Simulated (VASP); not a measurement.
Set up this calculation in VASP 6.6.1, as the native input.

* Task: single point
* Functional: PBE
* Potentials or basis: VASP PAW PBE potentials, release 64 (As, Ca_sv, Zn)
* Cutoff: 520 eV
* k mesh: 2 × 2 × 2
* Occupations: gaussian, width 0.1 eV
* Spin: no spin polarisation
* Dipole correction: no
* Further INCAR settings: LREAL = Auto; ALGO = Fast; EDIFF = 1e-07; NBANDS = 98

The structure of Ca3Zn8As8 (a cell with a defect) lies in POSCAR:

```
Ca3Zn8As8
1.0
    8.3207255800      0.0000009100      0.0000000000
   -4.1603620000      7.2059601800      0.0000000000
    0.0000000000      0.0000000000      7.0072410000
As Ca Zn
8 3 8
Direct
    0.1618325431      0.3252361648      0.2643860829
    0.3496973318      0.1898235138      0.7598165954
    0.1482118518      0.8091664011      0.2396530960
    0.3360950741      0.6737526399      0.7351167171
    0.6355535583      0.2726829420      0.2990092677
    0.8385603588      0.1898249786      0.7598157392
    0.6593871043      0.8091659202      0.2396525252
    0.8623196618      0.7261998519      0.7005878633
    0.0093073048      0.0201837074     -0.0005397274
    0.4886492271     -0.0211365926      0.0000131293
    0.7488202256      0.4992043015     -0.0003881699
    0.1701000944      0.3417688668      0.6308227446
    0.3014896018      0.1412009920      0.3794066738
    0.1963907152      0.8577643599      0.6201365131
    0.3278209583      0.6572053666      0.3686498010
    0.6760044201      0.3535745856      0.6277132469
    0.8381385296      0.1412049487      0.3794039623
    0.6598104879      0.8577643014      0.6201352287
    0.8218761129      0.6453213917      0.3718835987
```

The input as run:

INCAR

```
PREC = Accurate
ENCUT = 520
EDIFF = 1E-7
ISMEAR = 0
SIGMA = 0.1
LREAL = Auto
LASPH = T
NELM = 100
ALGO = Fast
ISIF = 2
LWAVE = F
LCHARG = F
GGA = PE
NBANDS = 98
```

KPOINTS

```
Automatic mesh
0
Gamma
  2 2 2
```

Potentials or basis: VASP PAW PBE potentials, release 64 (As, Ca_sv, Zn).

Run with:

```console
$ cat potpaw_PBE.64/As/POTCAR potpaw_PBE.64/Ca_sv/POTCAR potpaw_PBE.64/Zn/POTCAR > POTCAR
$ mpirun -np 1 vasp_std > vasp.out
```

Results of the run:

```yaml
Pressure: 2.3 GPa
Largest_force: 0.036 eV/Å
Band_gap_on_the_k_mesh: none (metal or under the smearing width)
```

Caveat: the k mesh is coarse (spacing up to 0.45 Å⁻¹), so the values aren't converged.

Run time: 8.7 min on 1 thread of Intel(R) Xeon(R) 6975P-C (Granite Rapids) (shared host), peak memory 0.56 GiB.
